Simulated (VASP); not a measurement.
## LuZn: single point with PBEsol

The system is LuZn.

```
Lu Zn
1.0
     6.98200    0.00000    0.00000
     0.00000    6.98200    0.00000
     0.00000    0.00000    3.49100
Lu Zn
4 4
Direct
  0.00072 0.00189 0.00069
  0.00031 0.50421 0.98866
  0.49401 0.00004 0.99911
  0.50148 0.49646 0.00660
  0.25138 0.25537 0.51000
  0.24562 0.74624 0.49115
  0.75692 0.24968 0.51702
  0.75438 0.74427 0.49226
```

```
Program                : VASP 6.6.1
Task                   : single point
Functional             : PBEsol
Potentials or basis    : VASP PAW PBE potentials, release 64 (Lu, Zn)
Cutoff                 : 520 eV
k mesh                 : 1 × 1 × 2
Occupations            : fermi-dirac, width 0.02 eV
Spin                   : no spin polarisation
Dipole correction      : no
Further INCAR settings : ALGO = Normal; EDIFF = 1e-06; NBANDS = 84
```

- Pressure: -1.1 GPa
- Largest force: 0.363 eV/Å
- Band gap on the k mesh: zero (bands 74 and 75 overlap by 0.41 eV)

Forces on the atoms (eV/Å):
```
Lu  -0.276  0.088 -0.087
Lu  -0.201  0.055 -0.068
Lu  -0.006  0.033 -0.121
Lu  -0.134  0.190 -0.113
Zn   0.222 -0.209  0.048
Zn   0.314 -0.043  0.177
Zn   0.006 -0.199 -0.020
Zn   0.075  0.085  0.183
```

Stress tensor (GPa, compression positive):
```
-1.31  0.16 -0.14
 0.16 -0.95  0.09
-0.14  0.09 -1.08
```

Levels at points of the mesh, in eV from the Fermi level:
```csv
k point,band 71,band 72,band 73,band 74,band 75,band 76
"(0.00, 0.00, 0.00)",-0.11,-0.10,0.01,0.31,0.32,0.77
"(0.00, 0.00, 0.50)",-1.60,-0.12,-0.11,-0.10,-0.09,0.01
```

Wall time 76 s on 1 thread of Intel(R) Xeon(R) Platinum 8259CL CPU @ 2.50GHz (Skylake/Cascade Lake), on a shared host, peak memory 0.26 GiB.

Caveat: the k points lie up to 0.90 Å⁻¹ apart, too coarse for converged energies, forces and pressures; the PAW data sets were made with another functional, which shifts forces and pressure a little; spin-orbit coupling is left out, which moves the levels of the heavy elements.
